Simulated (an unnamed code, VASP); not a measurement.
## Mn3GaC in two plane-wave programs

One calculation is typed for both programs; each brings its own data sets and cutoff. How far apart do they land? The cell comes out of the VASP series on this material, whose earlier steps may have relaxed, scaled or displaced it; both programs get it as it stands.

Calculated with the unnamed code; plane waves, with VASP 6.6.1 beside it; relaxation of cell and atoms at PBEsol with D3(BJ) and relaxation of cell and atoms at RPBE.

## (1) Set-up

The structure is cubic, space group Pm-3m (No. 221). The conventional cell has a = 3.737 Å, b = 3.737 Å, c = 3.737 Å, α = 90.00°, β = 90.00°, γ = 90.00°. Ga has 12 Mn at 2.64 Å nearest. Nearest to Mn lie 2 C at 1.87 Å and 8 Mn at 2.64 Å and 4 Ga at 2.64 Å. Nearest to C lie 6 Mn at 1.87 Å. Farther neighbours are not listed.

## (2) VASP: relaxation of cell and atoms, PBEsol with D3(BJ)

The relaxed volume is the usual yardstick between codes: its relative difference is about their pressure difference at one cell divided by the bulk modulus.

Lines of VASP's logs that name or quote its potential files are left out.

INCAR

```
SYSTEM = Mn3GaC
PREC = Accurate
ENCUT = 520
EDIFF = 1E-06
NELM = 100
ISMEAR = 1
SIGMA = 0.15
LREAL = .FALSE.
ALGO = Normal
GGA = PS
IVDW = 12
NBANDS = 37
ISPIN = 2
MAGMOM = 0 4 -4 4 0
LMAXMIX = 4
LORBIT = 11
LWAVE = .FALSE.
LCHARG = .FALSE.
KPAR = 4
IBRION = 2
NSW = 50
ISIF = 3
EDIFFG = -0.004
```

POSCAR

```
Mn3GaC
1.0
    3.7365566507      0.0000000000      0.0000000000
    0.0000000000      3.7367810478      0.0000000000
    0.0000000000      0.0000000000      3.7365566507
Ga Mn C
1 3 1
Direct
    0.0000000000      0.0000000000      0.0000000000
    0.5000000000      0.5000000000      0.0000000000
    0.5000000000      0.0000000000      0.5000000000
    0.0000000000      0.5000000000      0.5000000000
    0.5000000000      0.5000000000      0.5000000000
```

KPOINTS

```
Automatic mesh
0
Gamma
8 8 8
0 0 0
```

Potentials, in the order of the species: Ga_d, Mn_pv and C (PBE family, release 64).

Run with:

```sh
$ mpirun -np 4 vasp_std
```

Numbers of over 12 decimals in the logs are rounded to 6 here.

Log:

```text
[banner, memory and clock lines left out]
running    4 mpi-ranks, on    1 nodes
 distrk:  each k-point on    1 cores,    4 groups
 distr:  one band on    1 cores,    1 groups

 POSCAR found type information on POSCAR GaMnC
 POSCAR found :  3 types and       5 ions
|                                                                             |
|               ----> ADVICE to this user running VASP <----                  |
|                                                                             |
|     You enforced a specific xc type in the INCAR file but a different       |
|     [... a line on the potential file left out ...]
|     I HOPE YOU KNOW WHAT YOU ARE DOING!                                     |
|                                                                             |

 LDA part: xc-table for (Slater+PW92), standard interpolation
 POSCAR, INCAR and KPOINTS ok, starting setup
 FFT: planning ... GRIDC
 FFT: planning ... GRID_SOFT
 FFT: planning ... GRID
 WAVECAR not read
 entering main loop
       N       E                     dE             d eps       ncg     rms          rms(c)
DAV:   1     0.615166525582E+03    0.61517E+03   -0.30618E+04 12411   0.246E+03
DAV:   2     0.158625459930E+02   -0.59930E+03   -0.57789E+03 11125   0.600E+02
DAV:   3    -0.468421831109E+02   -0.62705E+02   -0.60688E+02 11905   0.187E+02
DAV:   4    -0.495464575551E+02   -0.27043E+01   -0.26769E+01 12637   0.389E+01
DAV:   5    -0.496219439646E+02   -0.75486E-01   -0.75457E-01 12999   0.661E+00    0.420E+01
DAV:   6    -0.441276302275E+02    0.54943E+01   -0.73036E+01 13093   0.702E+01    0.171E+01
DAV:   7    -0.438973518752E+02    0.23028E+00   -0.20736E+01 11915   0.422E+01    0.176E+01
DAV:   8    -0.430087878231E+02    0.88856E+00   -0.97212E+00 12127   0.276E+01    0.880E+00
DAV:   9    -0.427639657950E+02    0.24482E+00   -0.86675E-01 12000   0.726E+00    0.281E+00
DAV:  10    -0.427335301869E+02    0.30436E-01   -0.16954E-01 12281   0.311E+00    0.105E+00
DAV:  11    -0.427294687574E+02    0.40614E-02   -0.12630E-02 12793   0.975E-01    0.463E-01
DAV:  12    -0.427291807366E+02    0.28802E-03   -0.22845E-03 14137   0.329E-01    0.139E-01
DAV:  13    -0.427292604072E+02   -0.79671E-04   -0.27473E-04 12665   0.120E-01    0.786E-02
DAV:  14    -0.427292891311E+02   -0.28724E-04   -0.13580E-04 14952   0.714E-02    0.306E-02
DAV:  15    -0.427292945323E+02   -0.54012E-05   -0.25181E-05 12542   0.299E-02    0.152E-02
DAV:  16    -0.427292948324E+02   -0.30003E-06   -0.28864E-06  8667   0.119E-02
   1 F= -.44324514E+02 E0= -.44326154E+02  d E =-.443245E+02  mag=     0.7293
[...]
2 F= -.44325890E+02 E0= -.44327300E+02  d E =-.137626E-02  mag=     0.6943
[...]
3 F= -.44328973E+02 E0= -.44330500E+02  d E =-.445913E-02  mag=     0.7107
[...]
4 F= -.44329143E+02 E0= -.44330648E+02  d E =-.169229E-03  mag=     0.7115
 trial-energy change:   -0.000169  1 .order   -0.000198   -0.000944    0.000548
 step:   0.5491(harm=  0.5738)  dis= 0.00000  next Energy=   -44.329253 (dE=-0.279E-03)
 bond charge predicted
       N       E                     dE             d eps       ncg     rms          rms(c)
DAV:   1    -0.427495990727E+02   -0.23004E-02   -0.25564E-02 11515   0.132E+00    0.297E-01
DAV:   2    -0.427501324186E+02   -0.53335E-03   -0.10774E-02 12132   0.944E-01    0.535E-01
DAV:   3    -0.427488938552E+02    0.12386E-02   -0.98589E-03 12033   0.806E-01    0.238E-01
DAV:   4    -0.427484766772E+02    0.41718E-03   -0.14421E-03 12053   0.349E-01    0.725E-02
DAV:   5    -0.427484246459E+02    0.52031E-04   -0.17191E-04 11979   0.853E-02    0.241E-02
DAV:   6    -0.427484209491E+02    0.36968E-05   -0.14721E-05 11633   0.334E-02    0.114E-02
DAV:   7    -0.427484201086E+02    0.84045E-06   -0.29671E-06  9386   0.127E-02
   5 F= -.44329245E+02 E0= -.44330757E+02  d E =-.271406E-03  mag=     0.7108
 curvature:  -0.31 expect dE=-0.171E-05 dE for cont linesearch -0.192E-06
 trial: gam=-0.03749 g(F)=  0.344E-65 g(S)=  0.560E-05 ort = 0.265E-04 (trialstep = 0.836E+00)
 search vector abs. value=  0.518E-05
 reached required accuracy - stopping structural energy minimisation
```

OUTCAR, selected parts (step 2):

```text
ion  position               nearest neighbor table
   1  0.000  0.000  0.000-   3 2.64   3 2.64   3 2.64   3 2.64   4 2.64   2 2.64   4 2.64   4 2.64
                             2 2.64   4 2.64   2 2.64   2 2.64
   2  0.500  0.500  0.000-   5 1.87   5 1.87   4 2.64   4 2.64   4 2.64   4 2.64   3 2.64   1 2.64
                             3 2.64   3 2.64   1 2.64   3 2.64   1 2.64   1 2.64
   3  0.500  0.000  0.500-   5 1.87   5 1.87   1 2.64   1 2.64   1 2.64   1 2.64   2 2.64   4 2.64
                             2 2.64   2 2.64   4 2.64   4 2.64   2 2.64   4 2.64
   4  0.000  0.500  0.500-   5 1.87   5 1.87   2 2.64   2 2.64   2 2.64   2 2.64   1 2.64   3 2.64
                             1 2.64   1 2.64   3 2.64   1 2.64   3 2.64   3 2.64
   5  0.500  0.500  0.500-   2 1.87   4 1.87   2 1.87   4 1.87   3 1.87   3 1.87

  LATTYP: Found a simple tetragonal cell.
 ALAT       =     3.7365566507
 C/A-ratio  =     1.0000600545

 Subroutine GETGRP returns: Found 16 space group operations
 (whereof 16 operations were pure point group operations)

The static configuration has the point symmetry D_4h.

 Found     75 irreducible k-points:

   k-points           NKPTS =     75   k-points in BZ     NKDIM =     75   number of bands    NBANDS=     37

   dimension x,y,z NGX =    28 NGY =   28 NGZ =   28
   dimension x,y,z NGXF=    56 NGYF=   56 NGZF=   56

   ENCUT  =  520.0 eV  38.22 Ry    6.18 a.u.   6.95  6.95  6.95*2*pi/ulx,y,z

   NELECT =      56.0000    total number of electrons

 k-points in reciprocal lattice and weights: Automatic mesh
   0.00000000  0.00000000  0.00000000       0.002
   0.12500000  0.00000000  0.00000000       0.008
   0.25000000  0.00000000  0.00000000       0.008
   0.37500000  0.00000000  0.00000000       0.008
   0.50000000  0.00000000  0.00000000       0.004
   0.00000000  0.12500000  0.00000000       0.004
   0.12500000  0.12500000  0.00000000       0.016
   0.25000000  0.12500000  0.00000000       0.016
   0.37500000  0.12500000  0.00000000       0.016
[...]
0.50000000  0.37500000  0.50000000       0.004
   0.50000000  0.50000000  0.50000000       0.002

 Edisp (eV)   -1.58184

 average (electrostatic) potential at core
       1 -60.2331       2 -64.8850       3 -64.9139       4 -64.8850       5 -45.3947

 E-fermi :   9.5512

 spin component 1
 k-point     1 :       0.0000    0.0000    0.0000
  band No.  band energies     occupation
    ...
     23       6.5130      1.00000
     24       6.8699      1.00000
     25       8.6788      1.00000
     26       8.6788      1.00000
     27       9.0947      1.00007
     28       9.8270     -0.01300
     29      10.1768     -0.00000
     30      10.4502     -0.00000
     31      10.6851     -0.00000
     32      11.0366     -0.00000
    ...

 k-point     2 :       0.1250    0.0000    0.0000
  band No.  band energies     occupation
    ...
     23       6.6895      1.00000
     24       6.9117      1.00000
     25       8.6200      1.00000
     26       8.7752      1.00000
     27       9.0565      1.00002
     28       9.8237     -0.01380
     29      10.0442     -0.00002
     30      10.5502     -0.00000
     31      10.6359     -0.00000
     32      11.0347     -0.00000
    ...

 k-point     3 :       0.2500    0.0000    0.0000
  band No.  band energies     occupation
    ...
     23       6.8067      1.00000
     24       6.9451      1.00000
     25       8.4673      1.00000
     26       8.7884      1.00000
     27       9.0408      1.00001
     28       9.7616     -0.03168
     29       9.7955     -0.02175
     30      10.4821     -0.00000
     31      10.8331     -0.00000
     32      11.0304     -0.00000
    ...

 k-point     4 :       0.3750    0.0000    0.0000
  band No.  band energies     occupation
    ...
     23       6.8244      1.00000
     24       7.3041      1.00000
     25       8.2927      1.00000
     26       8.5470      1.00000
     27       9.3128      1.02356
     28       9.6168      0.16601
     29       9.7296     -0.03526
     30      10.2776     -0.00000
     31      11.0264     -0.00000
     32      11.0749     -0.00000
    ...

 k-point     5 :       0.5000    0.0000    0.0000
  band No.  band energies     occupation
    ...
     23       6.8182      1.00000
     24       7.5099      1.00000
     25       8.2108      1.00000
     26       8.4442      1.00000
     27       9.4208      1.00575
     28       9.5560      0.47291
     29       9.7191     -0.03349
     30      10.1804     -0.00000
     31      11.0249     -0.00000
     32      11.0968     -0.00000
    ...

 k-point     6 :       0.0000    0.1250    0.0000
  band No.  band energies     occupation
    ...
     24       7.0092      1.00000
     25       8.6755      1.00000
     26       8.6755      1.00000
     27       9.0971      1.00008
     28       9.4247      1.00025
     29      10.1324     -0.00000
     30      10.4504     -0.00000
     31      10.5595     -0.00000
     32      11.1553     -0.00000
     33      11.1553     -0.00000
    ...

 Edisp (eV)   -1.58082

  Total      -0.01412    -0.01345    -0.01412     0.00000     0.00000     0.00000
  in kB      -0.42983    -0.40938    -0.42983     0.00000     0.00000     0.00000
  external pressure =       -0.42 kB  Pullay stress =        0.00 kB

  energy-cutoff  :      520.00
  volume of cell :       52.64
      direct lattice vectors                 reciprocal lattice vectors
     3.739619349  0.000000000  0.000000000     0.267406895  0.000000000 -0.000000000
    -0.000000000  3.764442187  0.000000000    -0.000000000  0.265643607 -0.000000000
     0.000000000  0.000000000  3.739619349     0.000000000  0.000000000  0.267406895

 POSITION                                       TOTAL-FORCE (eV/Angst)
 -----------------------------------------------------------------------------------
      0.00000      0.00000      0.00000         0.000000      0.000000      0.000000
      1.86981      1.88222      0.00000         0.000000      0.000000      0.000000
      1.86981      0.00000      1.86981         0.000000     -0.000000      0.000000
     -0.00000      1.88222      1.86981        -0.000000     -0.000000      0.000000
      1.86981      1.88222      1.86981         0.000000      0.000000      0.000000
 -----------------------------------------------------------------------------------
    total drift:                                0.000000      0.000000      0.000000

  FREE ENERGIE OF THE ION-ELECTRON SYSTEM (eV)
  ---------------------------------------------------
  free  energy   TOTEN  =       -44.3292447391 eV

  energy  without entropy=      -44.3337824766  energy(sigma->0) =      -44.33075732

 reached required accuracy - stopping structural energy minimisation

 total charge
# of ion       s       p       d       tot
------------------------------------------
    1        0.868   0.870  10.018  11.756
    2        0.347   6.432   5.282  12.061
    3        0.346   6.428   5.255  12.029
    4        0.347   6.432   5.282  12.061
    5        0.910   1.641   0.000   2.551
--------------------------------------------------
tot          2.820  21.802  25.837  50.459

 magnetization (x)
# of ion       s       p       d       tot
------------------------------------------
    1       -0.007  -0.020   0.004  -0.023
    2        0.013   0.014   1.232   1.259
    3       -0.023  -0.023  -1.731  -1.777
    4        0.013   0.014   1.232   1.259
    5       -0.002  -0.015   0.000  -0.017
--------------------------------------------------
tot         -0.008  -0.030   0.737   0.699

[... 6 further parts left out ...]
```

CONTCAR:

```
Mn3GaC
   1.00000000000000
     3.7396193492177421    0.0000000000000000    0.0000000000000000
    -0.0000000000000000    3.7644421865029116    0.0000000000000000
     0.0000000000000000    0.0000000000000000    3.7396193492177421
  Ga              Mn              C
     1     3     1
Direct
     0.0000000000000000    0.0000000000000000    0.0000000000000000
     0.5000000000000000    0.5000000000000000    0.0000000000000000
     0.5000000000000000    0.0000000000000000    0.5000000000000000
     0.0000000000000000    0.5000000000000000    0.5000000000000000
     0.5000000000000000    0.5000000000000000    0.5000000000000000
```

The magnetic state follows from one typed start and may not be the lowest. Dispersion corrections of this kind ignore metallic screening and tend to overbind metals. The run keeps the 16 symmetry operations of its start, so it cannot find a distortion of lower symmetry.

(Continued in part 2 of 2.)

[Lines on the potential files, build, host, timing and source positions are cut from VASP's logs without a mark.]

[Logs are printed without paths, hosts, clocks, repeated set-up lines and the standing remarks that a program may print on its own settings, such as how far it seeks lower states.]

[Hosts, paths, dates, database ids (printed as entryN), source tags and the programs' standing remarks are cut or masked in the printed files.]
